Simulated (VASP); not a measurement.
# In2Au (Fm-3m) in VASP: further runs, part 2 of 2

VASP 6.6.1.

### Step 3. Single point, r2SCAN

Input file POSCAR:

```
In2Au
1.0
    0.0000000000      3.2510000000      3.2510000000
    3.2510000000      0.0000000000      3.2510000000
    3.2510000000      3.2510000000      0.0000000000
In Au
2 1
Direct
    0.2500000000      0.2500000000      0.2500000000
    0.7500000000      0.7500000000      0.7500000000
    0.0000000000      0.0000000000      0.0000000000
```

Input file INCAR.step1:

```
PREC = Accurate ; ENCUT = 520
ISMEAR = -1 ; SIGMA = 0.15
LREAL = F ; LASPH = T
NELM = 100 ; NBANDS = 26
GGA = PE ; ALGO = Normal
EDIFF = 1E-4 ; LWAVE = T
LCHARG = F
```

Input file INCAR.step2:

```
PREC = Accurate ; ENCUT = 520
EDIFF = 1E-6 ; ISMEAR = -1
SIGMA = 0.15 ; LREAL = F
LASPH = T ; NELM = 100
ALGO = Normal ; ISIF = 2
LWAVE = F ; LCHARG = F
METAGGA = R2SCAN ; LMIXTAU = T
NBANDS = 26 ; ISTART = 1
```

Input file KPOINTS:

```
Automatic mesh
0
Gamma
  8 8 8
```

Potentials or basis: VASP PAW PBE potentials, release 64 (In_d, Au).

Launch:

```bash
cat potpaw_PBE.64/In_d/POTCAR potpaw_PBE.64/Au/POTCAR > POTCAR
cp INCAR.step1 INCAR
mpirun -np 1 vasp_std > vasp.out
cp INCAR.step2 INCAR
mpirun -np 1 vasp_std > vasp.out
```

OUTCAR:

```text
PREC = Accurate
   ENCUT = 520
   EDIFF = 1E-6
   ISMEAR = -1
   LREAL = F
   LASPH = T
   NELM = 100
   ISIF = 2
   METAGGA = R2SCAN
   ISTART = 1

 ion  position               nearest neighbor table
   1  0.250  0.250  0.250-   3 2.82   3 2.82   3 2.82   3 2.82   2 3.25   2 3.25   2 3.25   2 3.25
                             2 3.25   2 3.25
   2  0.750  0.750  0.750-   3 2.82   3 2.82   3 2.82   3 2.82   1 3.25   1 3.25   1 3.25   1 3.25
                             1 3.25   1 3.25
   3  0.000  0.000  0.000-   2 2.82   2 2.82   2 2.82   1 2.82   2 2.82   1 2.82   1 2.82   1 2.82

  LATTYP: Found a face centered cubic cell.
 ALAT       =     6.5020000000

  Lattice vectors:

 A1 = (   0.0000000000,   3.2510000000,   3.2510000000)
 A2 = (   3.2510000000,   0.0000000000,   3.2510000000)
 A3 = (   3.2510000000,   3.2510000000,   0.0000000000)

Analysis of symmetry for initial positions (statically):
=====================================================================
 Subroutine PRICEL returns:
 Original cell was already a primitive cell.

 Routine SETGRP: Setting up the symmetry group for a
 face centered cubic supercell.

 Subroutine GETGRP returns: Found 48 space group operations
 (whereof 48 operations were pure point group operations)
 out of a pool of 48 trial point group operations.

The static configuration has the point symmetry O_h .

Analysis of symmetry for dynamics (positions and initial velocities):
=====================================================================
 Subroutine PRICEL returns:
 Original cell was already a primitive cell.

 Routine SETGRP: Setting up the symmetry group for a
 face centered cubic supercell.

 Subroutine GETGRP returns: Found 48 space group operations
 (whereof 48 operations were pure point group operations)
 out of a pool of 48 trial point group operations.

The dynamic configuration has the point symmetry O_h .

 Subroutine INISYM returns: Found 48 space group operations
 (whereof 48 operations are pure point group operations),
 and found     1 'primitive' translations

----------------------------------------------------------------------------------------

                                     Primitive cell

  volume of cell :      68.7196

  direct lattice vectors                    reciprocal lattice vectors
     0.000000000  3.251000000  3.251000000    -0.153798831  0.153798831  0.153798831
     3.251000000  0.000000000  3.251000000     0.153798831 -0.153798831  0.153798831
     3.251000000  3.251000000  0.000000000     0.153798831  0.153798831 -0.153798831

  length of vectors
     4.597608291  4.597608291  4.597608291     0.266387390  0.266387390  0.266387390

  position of ions in fractional coordinates (direct lattice)
     0.250000000  0.250000000  0.250000000
     0.750000000  0.750000000  0.750000000
     0.000000000  0.000000000  0.000000000

  ion indices of the primitive-cell ions
   primitive index   ion index
                 1           1
                 2           2
                 3           3

----------------------------------------------------------------------------------------

 KPOINTS: Automatic mesh

Automatic generation of k-mesh.
 Grid dimensions read from file:
 generate k-points for:    8    8    8

 Generating k-lattice:

  Cartesian coordinates                     Fractional coordinates (reciprocal lattice)
    -0.019224854  0.019224854  0.019224854     0.125000000  0.000000000  0.000000000
     0.019224854 -0.019224854  0.019224854     0.000000000  0.125000000  0.000000000
     0.019224854  0.019224854 -0.019224854     0.000000000  0.000000000  0.125000000

  Length of vectors
     0.033298424  0.033298424  0.033298424

  Shift w.r.t. Gamma in fractional coordinates (k-lattice)
     0.000000000  0.000000000  0.000000000

 Subroutine IBZKPT returns following result:
 ===========================================

 Found     29 irreducible k-points:

 Following reciprocal coordinates:
            Coordinates               Weight
  0.000000  0.000000  0.000000      1.000000
  0.125000  0.000000  0.000000      8.000000
  0.250000  0.000000  0.000000      8.000000
  0.375000  0.000000  0.000000      8.000000
  0.500000  0.000000  0.000000      4.000000
  0.125000  0.125000  0.000000      6.000000
[... 16 lines left out ...]
  0.500000  0.250000  0.125000     48.000000
 -0.375000  0.250000  0.125000     24.000000
 [... further k-points ...]
   k-points           NKPTS =     29   k-points in BZ     NKDIM =     29   number of bands    NBANDS=     26
   number of dos      NEDOS =    301   number of ions     NIONS =      3
   total plane-waves  NPLWV =  46656
   dimension x,y,z NGX =    36 NGY =   36 NGZ =   36
   dimension x,y,z NGXF=    72 NGYF=   72 NGZF=   72
   ions per type =               2   1
   NGX,Y,Z   is equivalent  to a cutoff of  13.02, 13.02, 13.02 a.u.
   NGXF,Y,Z  is equivalent  to a cutoff of  26.03, 26.03, 26.03 a.u.
 SYSTEM =  unknown system
   PREC   = accura    normal or accurate (medium, high low for compatibility)
   ISTART =      1    job   : 0-new  1-cont  2-samecut
   ICHARG =      0    charge: 1-file 2-atom 10-const
   ISPIN  =      1    spin polarized calculation?
   LNONCOLLINEAR =      F non collinear calculations
   LSORBIT =      F    spin-orbit coupling
   LASPH  =      T    aspherical Exc in radial PAW
   ENCUT  =  520.0 eV  38.22 Ry    6.18 a.u.   8.55  8.55  8.55*2*pi/ulx,y,z
   NELM   =    100;   NELMIN=  2; NELMDL=  0     # of ELM steps
   EDIFF  = 0.1E-05   stopping-criterion for ELM
   LREAL  =      F    real-space projection
   EDIFFG = 0.1E-04   stopping-criterion for IOM
   NSW    =      0    number of steps for IOM
   IBRION =     -1    ionic relax: 0-MD 1-quasi-New 2-CG
   NFREE  =      0    steps in history (QN), initial steepest desc. (CG)
   ISIF   =      2    stress and relaxation
   ISYM   =      2    0-nonsym 1-usesym 2-fastsym
   POTIM  = 0.5000    time-step for ionic-motion
   TEBEG  =    0.0;   TEEND  =   0.0 temperature during run
   PSTRESS=    0.0 pullay stress
   NELECT =      37.0000    total number of electrons
   NUPDOWN=      -1.0000    fix difference up-down
   EMIN   =  10.00;   EMAX   =-10.00  energy-range for DOS
   EFERMI =   0.00;   METHOD = LEGACY
   ISMEAR =    -1;   SIGMA  =   0.15  broadening in eV -4-tet -1-fermi 0-gaus
   EFERMI_NEDOS =   21; number of points for ismear=-14 and -15
   IALGO  =     38    algorithm
   IMIX   =      4    mixing-type and parameters
     AMIX     =   0.40;   BMIX     =  1.00
     AMIX_MAG =   1.60;   BMIX_MAG =  1.00
  volume/ion in A,a.u.               =      22.91       154.58
  Fermi-wavevector in a.u.,A,eV,Ry     =   1.331829  2.516792 24.133582  1.773768
  Thomas-Fermi vector in A             =   2.460810
   LORBIT       =      0    0 simple, 1 ext, 2 COOP (PROOUT), +10 PAW based schemes
   METAGGA = R2SCAN    functional components
   LHFCALC =     F    Hartree Fock is set to
   AEXX    =    0.0000 exact exchange contribution
   IVDW    =     0    specifies the selected vdW correction
   LEPSILON=     F    determine dielectric tensor
   LRPA    =     F    only Hartree local field effects (RPA)
 non-spin polarized calculation
  energy-cutoff  :      520.00
  volume of cell :       68.72
 maximum number of plane-waves:      1868
 NGX is ok and might be reduce to    36
   NGX = 17   NGY = 17   NGZ = 17

 number of electron      36.9999987 magnetization

 Free energy of the ion-electron system (eV)
  ---------------------------------------------------
  ext. energy  EPLUGINS =         0.00000000
  ---------------------------------------------------
  free energy    TOTEN  =       -96.69791298 eV

  energy without entropy =      -96.63368523  energy(sigma->0) =      -96.66579911

 E-fermi :   8.1428     XC(G=0): -11.6161

 val. band max:        8.1374702983   @ k =   0.2500   0.2500   0.0000
 cond. band min:       8.2718629707   @ k =   0.3750   0.1250   0.0000
 fundamental gap:      0.1343926725
 Fermi energy:         8.1428284449

 k-point     1 :       0.0000    0.0000    0.0000
  band No.  band energies     occupation
      1      -7.4597      2.00000
      2      -7.4597      2.00000
      3      -7.2979      2.00000
      4      -7.2979      2.00000
      5      -7.2979      2.00000
      6      -7.0062      2.00000
[... 18 lines left out ...]
     25      14.0260      0.00000
     26      14.0260      0.00000
[... 644 lines left out ...]
      4      -7.2052      2.00000
      5      -7.1489      2.00000
      6      -7.1326      2.00000
[... 18 lines left out ...]
     25      15.8098      0.00000
     26      18.3576      0.00000

 [... further k-points ...]
[... 5 lines left out ...]
  --------------------------------------------------------------------------------------
  -------------------------------------------------------------------------------------
  Total        1.1108186      1.1108186      1.1108186      0.0000000     -0.0000000      0.0000000
  in kB       25.8983940     25.8983940     25.8983940      0.0000000     -0.0000000      0.0000000
  external PRESSURE =      25.8983940 kB  Pullay stress =       0.0000000 kB

 VOLUME and BASIS-vectors are now :
 -----------------------------------------------------------------------------
  energy-cutoff  :      520.00
  volume of cell :       68.72
      direct lattice vectors                 reciprocal lattice vectors
     0.000000000  3.251000000  3.251000000    -0.153798831  0.153798831  0.153798831
     3.251000000  0.000000000  3.251000000     0.153798831 -0.153798831  0.153798831
     3.251000000  3.251000000  0.000000000     0.153798831  0.153798831 -0.153798831

 POSITION                                       TOTAL-FORCE (eV/Angst)
 -----------------------------------------------------------------------------------
      1.62550      1.62550      1.62550         0.000000     -0.000000     -0.000000
      4.87650      4.87650      4.87650        -0.000000      0.000000      0.000000
      0.00000      0.00000      0.00000         0.000000      0.000000     -0.000000
 -----------------------------------------------------------------------------------
    total drift:                                0.000000      0.000000      0.000000

  FREE ENERGIE OF THE ION-ELECTRON SYSTEM (eV)
  ---------------------------------------------------
  free  energy   TOTEN  =       -96.6979129791 eV

  energy  without entropy=      -96.6336852317  energy(sigma->0) =      -96.66579911
```

OUTCAR.step1:

```text
PREC = Accurate
   ENCUT = 520
   ISMEAR = -1
   LREAL = F
   LASPH = T
[... 922 lines left out ...]
      1.62550      1.62550      1.62550         0.000000      0.000000      0.000000
      4.87650      4.87650      4.87650        -0.000000     -0.000000     -0.000000
      0.00000      0.00000      0.00000         0.000000      0.000000      0.000000
 -----------------------------------------------------------------------------------
    total drift:                                0.000000      0.000000      0.000000

  FREE ENERGIE OF THE ION-ELECTRON SYSTEM (eV)
  ---------------------------------------------------
  free  energy   TOTEN  =        -9.0086841755 eV

  energy  without entropy=       -8.9398475938  energy(sigma->0) =       -8.97426588
```

OSZICAR.step1:

```text
N       E                     dE             d eps       ncg     rms          rms(c)
DAV:   1     0.338671515557E+03    0.33867E+03   -0.17644E+04  1510   0.187E+03
DAV:   2     0.206842447122E+02   -0.31799E+03   -0.30542E+03  1518   0.435E+02
DAV:   3    -0.873059516427E+01   -0.29415E+02   -0.28930E+02  1732   0.146E+02
DAV:   4    -0.961144948875E+01   -0.88085E+00   -0.87818E+00  1856   0.255E+01
DAV:   5    -0.965341754218E+01   -0.41968E-01   -0.41965E-01  2272   0.501E+00    0.812E+00
DAV:   6    -0.906490968353E+01    0.58851E+00   -0.23412E+00  1616   0.118E+01    0.464E+00
DAV:   7    -0.902251892269E+01    0.42391E-01   -0.12391E-01  2054   0.425E+00    0.267E+00
DAV:   8    -0.900923350838E+01    0.13285E-01   -0.34076E-02  1990   0.219E+00    0.268E-01
DAV:   9    -0.900849282791E+01    0.74068E-03   -0.50297E-03  2050   0.102E+00    0.208E-01
DAV:  10    -0.900865515445E+01   -0.16233E-03   -0.58357E-04  1502   0.237E-01    0.396E-02
DAV:  11    -0.900868417545E+01   -0.29021E-04   -0.36864E-05  1174   0.502E-02
   1 F= -.90086842E+01 E0= -.89742659E+01  d E =-.688366E-01
```

Wall time 2.2 min (1 thread of Intel Xeon Platinum 8375C at 2.90GHz (Ice Lake), shared host); peak memory 0.24 GiB.

Results:

```yaml
Free_energy: -96.6979 eV
Pressure: 2.6 GPa
Band_gap_on_the_k_mesh: zero (an odd number of electrons rules out a gap without spin polarisation)
```

Levels at points of the mesh, in eV from the Fermi level:
```csv
k point,band 17,band 18,band 19,band 20,band 21,band 22
"(0.00, 0.00, 0.00)",0.58,3.18,3.18,3.18,3.78,3.78
"(0.50, 0.00, 0.00)",-5.04,0.78,0.78,1.92,3.04,3.77
"(0.50, 0.50, 0.00)",-4.61,-2.09,-2.09,-0.20,2.52,9.52
```

Caveat: the PAW data sets were made with another functional, which shifts forces and pressure a little; spin-orbit coupling is left out, which moves the levels of the heavy elements.
